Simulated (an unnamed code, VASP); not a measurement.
# ZnHOF in two plane-wave programs

Wanted: the spread between two codes on one cell, functional and k mesh. The cell is taken from a series of runs on this material, whose earlier steps may have relaxed, scaled, displaced or heated it; both programs get it as it stands.

Method: plane waves, with VASP 6.6.1 beside it; PBE0, in the unnamed code.

**1. The structure**

The structure is orthorhombic, space group Pnma (No. 62). Conventional cell: a = 10.228 Å, b = 3.112 Å, c = 4.716 Å, α = 90.00°, β = 90.00°, γ = 90.00°. Zn has 3 O at 2.03 to 2.09 Å and 3 F at 2.10 to 2.14 Å nearest. Nearest to H lie 1 O at 0.98 Å. Nearest to O lie 1 H at 0.98 Å and 3 Zn at 2.03 to 2.09 Å. F has 1 H at 1.77 Å and 3 Zn at 2.10 to 2.14 Å nearest. Farther neighbours and most contacts between anions are not listed.

Structure file:

```xyz
16
Lattice="10.2280 0.0000 0.0000 0.0000 3.1125 0.0000 0.0000 0.0000 4.7165" Properties=species:S:1:pos:R:3 pbc="T T T"
Zn    1.3114    2.3344    2.4757
Zn    3.8026    0.7781    0.1175
Zn    6.4254    2.3344    4.5990
Zn    8.9166    0.7781    2.2408
H     9.3496    2.3344    4.2626
H     5.9924    0.7781    1.9044
H     4.2356    2.3344    2.8121
H     0.8784    0.7781    0.4539
O     4.5192    2.3344    3.7504
O     0.5948    0.7781    1.3921
O     9.6332    2.3344    3.3244
O     5.7088    0.7781    0.9661
F     1.9798    0.7781    3.7824
F     3.1342    2.3344    1.4241
F     7.0938    0.7781    3.2924
F     8.2482    2.3344    0.9341
```

**2. VASP: single point, PBE0**

With cell and atoms fixed, the geometry can't cause a difference; cores, projectors, grids and the points listed under the comparison can.

Lines of VASP's logs that name or quote its potential files are left out.

The run reads the wave functions of an earlier VASP run, which isn't shown here.

Input file INCAR:

```
SYSTEM = ZnHOF
PREC = Accurate
ENCUT = 520
EDIFF = 1E-06
NELM = 100
ISMEAR = 0
SIGMA = 0.01
LREAL = .FALSE.
ALGO = Normal
LHFCALC = .TRUE.
AEXX = 0.25
GGA = PE
LASPH = .TRUE.
NBANDS = 68
PRECFOCK = Fast
LORBIT = 11
LWAVE = .FALSE.
LCHARG = .FALSE.
KPAR = 4
NCORE = 4
ISIF = 2
```

Input file POSCAR:

```
ZnHOF
1.0
   10.2280000000      0.0000000000      0.0000000000
    0.0000000000      3.1125000000      0.0000000000
    0.0000000000      0.0000000000      4.7165000000
Zn H O F
4 4 4 4
Direct
    0.1282184739      0.7500000000      0.5249123310
    0.3717815261      0.2500000000      0.0249123310
    0.6282184739      0.7500000000      0.9750876690
    0.8717815261      0.2500000000      0.4750876690
    0.9141167078      0.7500000000      0.9037693427
    0.5858832922      0.2500000000      0.4037693427
    0.4141167078      0.7500000000      0.5962306573
    0.0858832922      0.2500000000      0.0962306573
    0.4418459365      0.7500000000      0.7951572780
    0.0581540635      0.2500000000      0.2951572780
    0.9418459365      0.7500000000      0.7048427220
    0.5581540635      0.2500000000      0.2048427220
    0.1935687898      0.2500000000      0.8019459431
    0.3064312102      0.7500000000      0.3019459431
    0.6935687898      0.2500000000      0.6980540569
    0.8064312102      0.7500000000      0.1980540569
```

Input file KPOINTS:

```
Automatic mesh
0
Gamma
2 6 4
0 0 0
```

PAW data sets: Zn, H, O and F (PBE family, release 64).

The run is started by

```bash
> mpirun -np 16 vasp_std
```

Numbers of over 12 decimals in the logs are rounded to 6 here.

The program printed:

```text
[banner, memory and clock lines left out]
running   16 mpi-ranks, on    1 nodes
 distrk:  each k-point on    4 cores,    4 groups
 distr:  one band on    4 cores,    1 groups

 POSCAR found type information on POSCAR ZnH O F
 POSCAR found :  4 types and      16 ions
 LDA part: xc-table for (Slater+PW92), standard interpolation
 found WAVECAR, reading the header
 POSCAR, INCAR and KPOINTS ok, starting setup
 FFT: planning ... GRIDC
 FFT: planning ... GRID_SOFT
 FFT: planning ... GRID
 reading WAVECAR
 the WAVECAR file was read successfully
 initial charge from wavefunction
 entering main loop
       N       E                     dE             d eps       ncg     rms          rms(c)
DAV:   1    -0.936336163913E+02   -0.93634E+02   -0.24844E+00  4208   0.373E+01    0.295E+00
DAV:   2    -0.936766333301E+02   -0.43017E-01   -0.12758E+00  4148   0.109E+01    0.119E+00
DAV:   3    -0.936756299450E+02    0.10034E-02   -0.76839E-02  4244   0.332E+00    0.670E-01
DAV:   4    -0.936750277868E+02    0.60216E-03   -0.10761E-02  3736   0.634E-01    0.383E-01
DAV:   5    -0.936743178770E+02    0.70991E-03   -0.71420E-04  3860   0.272E-01    0.219E-01
DAV:   6    -0.936740858603E+02    0.23202E-03   -0.22013E-04  4424   0.116E-01    0.128E-01
DAV:   7    -0.936740126907E+02    0.73170E-04   -0.83553E-05  3780   0.616E-02    0.760E-02
DAV:   8    -0.936739906381E+02    0.22053E-04   -0.19696E-05  4264   0.367E-02    0.453E-02
DAV:   9    -0.936739838345E+02    0.68037E-05   -0.95065E-06  3580   0.198E-02    0.269E-02
DAV:  10    -0.936739812140E+02    0.26204E-05   -0.12285E-06  2392   0.117E-02    0.160E-02
DAV:  11    -0.936739803173E+02    0.89674E-06   -0.18586E-06  2244   0.866E-03
   1 F= -.93673980E+02 E0= -.93673980E+02  d E =-.467205E-41
```

From OUTCAR (step 2):

```text
ion  position               nearest neighbor table
   1  0.128  0.750  0.525-  10 2.03  10 2.03  11 2.09  14 2.10  13 2.14  13 2.14
   2  0.372  0.250  0.025-   9 2.03   9 2.03  12 2.09  13 2.10  14 2.14  14 2.14
   3  0.628  0.750  0.975-  12 2.03  12 2.03   9 2.09  16 2.10  15 2.14  15 2.14
   4  0.872  0.250  0.475-  11 2.03  11 2.03  10 2.09  15 2.10  16 2.14  16 2.14
   5  0.914  0.750  0.904-  11 0.98
   6  0.586  0.250  0.404-  12 0.98
   7  0.414  0.750  0.596-   9 0.98
   8  0.086  0.250  0.096-  10 0.98
   9  0.442  0.750  0.795-   7 0.98   2 2.03   2 2.03   3 2.09
  10  0.058  0.250  0.295-   8 0.98   1 2.03   1 2.03   4 2.09
  11  0.942  0.750  0.705-   5 0.98   4 2.03   4 2.03   1 2.09
  12  0.558  0.250  0.205-   6 0.98   3 2.03   3 2.03   2 2.09
  13  0.194  0.250  0.802-   2 2.10   1 2.14   1 2.14
  14  0.306  0.750  0.302-   1 2.10   2 2.14   2 2.14
  15  0.694  0.250  0.698-   4 2.10   3 2.14   3 2.14
  16  0.806  0.750  0.198-   3 2.10   4 2.14   4 2.14

  LATTYP: Found a simple orthorhombic cell.
 ALAT       =     3.1125000000
 B/A-ratio  =     1.5153413655
 C/A-ratio  =     3.2861044177

 Subroutine GETGRP returns: Found  8 space group operations
 (whereof  2 operations were pure point group operations)

The static configuration has the point symmetry S_2 .
 The point group associated with its full space group is D_2h.

 Found     24 irreducible k-points:

   k-points           NKPTS =     24   k-points in BZ     NKDIM =     48   number of bands    NBANDS=     68

   dimension x,y,z NGX =    80 NGY =   24 NGZ =   36
   dimension x,y,z NGXF=   160 NGYF=   48 NGZF=   72

   ENCUT  =  520.0 eV  38.22 Ry    6.18 a.u.  19.02  5.79  8.77*2*pi/ulx,y,z

   NELECT =     104.0000    total number of electrons

 k-points in reciprocal lattice and weights: Automatic mesh
   0.00000000  0.00000000  0.00000000       0.021
   0.50000000  0.00000000  0.00000000       0.021
   0.00000000  0.16666667  0.00000000       0.042
   0.50000000  0.16666667  0.00000000       0.042
   0.00000000  0.33333333  0.00000000       0.042
   0.50000000  0.33333333  0.00000000       0.042
   0.00000000  0.50000000  0.00000000       0.021
   0.50000000  0.50000000  0.00000000       0.021
   0.00000000  0.00000000  0.25000000       0.042
[...]
0.00000000  0.50000000  0.50000000       0.021
   0.50000000  0.50000000  0.50000000       0.021

  exchange ACFDT corr.  =         0.00000000  see jH, gK, PRB 81, 115126

 average (electrostatic) potential at core
       1 -28.5099       2 -28.5099       3 -28.5099       4 -28.5099       5 -33.4050
       6 -33.4050       7 -33.4050       8 -33.4050       9 -67.2832      10 -67.2832
      11 -67.2832      12 -67.2832      13 -70.6678      14 -70.6678      15 -70.6678
      16 -70.6678

 E-fermi :  -1.5535

 k-point     1 :       0.0000    0.0000    0.0000
  band No.  band energies     occupation
    ...
     48      -2.2954      2.00000
     49      -2.2921      2.00000
     50      -2.0906      2.00000
     51      -1.7238      2.00000
     52      -1.6463      2.00000
     53       3.7578      0.00000
     54       6.1617      0.00000
     55       6.6072      0.00000
     56       8.7573      0.00000
     57       9.4713      0.00000
    ...

 k-point     2 :       0.5000    0.0000    0.0000
  band No.  band energies     occupation
    ...
     48      -2.5786      2.00000
     49      -2.1991      2.00000
     50      -2.1991      2.00000
     51      -1.6778      2.00000
     52      -1.6778      2.00000
     53       4.5929      0.00000
     54       4.5929      0.00000
     55       8.1128      0.00000
     56       8.1128      0.00000
     57       9.8458      0.00000
    ...

 k-point     3 :       0.0000    0.1667    0.0000
  band No.  band energies     occupation
    ...
     48      -2.5700      2.00000
     49      -2.5516      2.00000
     50      -2.4216      2.00000
     51      -2.1888      2.00000
     52      -2.1725      2.00000
     53       4.6995      0.00000
     54       6.6422      0.00000
     55       7.2160      0.00000
     56       9.1466      0.00000
     57      10.2083      0.00000
    ...

  Total        1.6335692      2.1535196     -1.6317305      0.0000000      0.0000000      0.0000000
  in kB       17.4312372     22.9794432    -17.4116164      0.0000000      0.0000000      0.0000000
  external PRESSURE =       7.6663547 kB  Pullay stress =       0.0000000 kB

  energy-cutoff  :      520.00
  volume of cell :      150.15
      direct lattice vectors                 reciprocal lattice vectors
    10.228000000  0.000000000  0.000000000     0.097770825  0.000000000  0.000000000
     0.000000000  3.112500000  0.000000000     0.000000000  0.321285141  0.000000000
     0.000000000  0.000000000  4.716500000     0.000000000  0.000000000  0.212021626

 POSITION                                       TOTAL-FORCE (eV/Angst)
 -----------------------------------------------------------------------------------
      1.31142      2.33437      2.47575        -0.043635      0.000000     -0.002605
      3.80258      0.77812      0.11750         0.043635      0.000000     -0.002605
      6.42542      2.33437      4.59900        -0.043635      0.000000      0.002605
      8.91658      0.77812      2.24075         0.043635     -0.000000      0.002605
      9.34959      2.33437      4.26263         0.153320     -0.000000     -0.491828
      5.99241      0.77812      1.90438        -0.153320     -0.000000     -0.491828
      4.23559      2.33437      2.81212         0.153320     -0.000000      0.491828
      0.87841      0.77812      0.45387        -0.153320     -0.000000      0.491828
      4.51920      2.33437      3.75036        -0.135710     -0.000000     -0.330152
      0.59480      0.77812      1.39211         0.135710      0.000000     -0.330152
      9.63320      2.33437      3.32439        -0.135710     -0.000000      0.330152
      5.70880      0.77812      0.96614         0.135710     -0.000000      0.330152
      1.97982      0.77812      3.78238         0.056564     -0.000000     -0.082313
      3.13418      2.33437      1.42413        -0.056564     -0.000000     -0.082313
      7.09382      0.77812      3.29237         0.056564      0.000000      0.082313
      8.24818      2.33437      0.93412        -0.056564     -0.000000      0.082313
 -----------------------------------------------------------------------------------
    total drift:                               -0.000024      0.000000      0.000011

  FREE ENERGIE OF THE ION-ELECTRON SYSTEM (eV)
  ---------------------------------------------------
  free  energy   TOTEN  =       -93.6739803173 eV

  energy  without entropy=      -93.6739803173  energy(sigma->0) =      -93.67398032

 total charge
# of ion       s       p       d       tot
------------------------------------------
    1        0.334   0.367   9.954  10.654
    2        0.334   0.367   9.954  10.654
    3        0.334   0.367   9.954  10.654
    4        0.334   0.367   9.954  10.654
    5        0.594   0.131   0.000   0.725
    6        0.594   0.131   0.000   0.725
    7        0.594   0.131   0.000   0.725
    8        0.594   0.131   0.000   0.725
    9        1.553   3.621   0.000   5.174
   10        1.553   3.621   0.000   5.174
   11        1.553   3.621   0.000   5.174
   12        1.553   3.621   0.000   5.174
   13        1.744   4.388   0.000   6.132
   14        1.744   4.388   0.000   6.132
   15        1.744   4.388   0.000   6.132
   16        1.744   4.388   0.000   6.132
--------------------------------------------------
tot         16.901  34.027  39.815  90.743

[... 3 further parts left out ...]
```

The run ends at a pressure of 0.77 GPa, with forces up to 0.52 eV/Å.

(Part 1 of 2 ends here.)

[Lines on the potential files, build, host, timing and source positions are cut from VASP's logs without a mark.]

[Logs are printed without paths, hosts, clocks, repeated set-up lines and the standing remarks that a program may print on its own settings, such as how far it seeks lower states.]

[Hosts, paths, dates, database ids (printed as entryN), source tags and the programs' standing remarks are cut or masked in the printed files.]

[VASP runs that did not converge can be left out without a line of their own.]
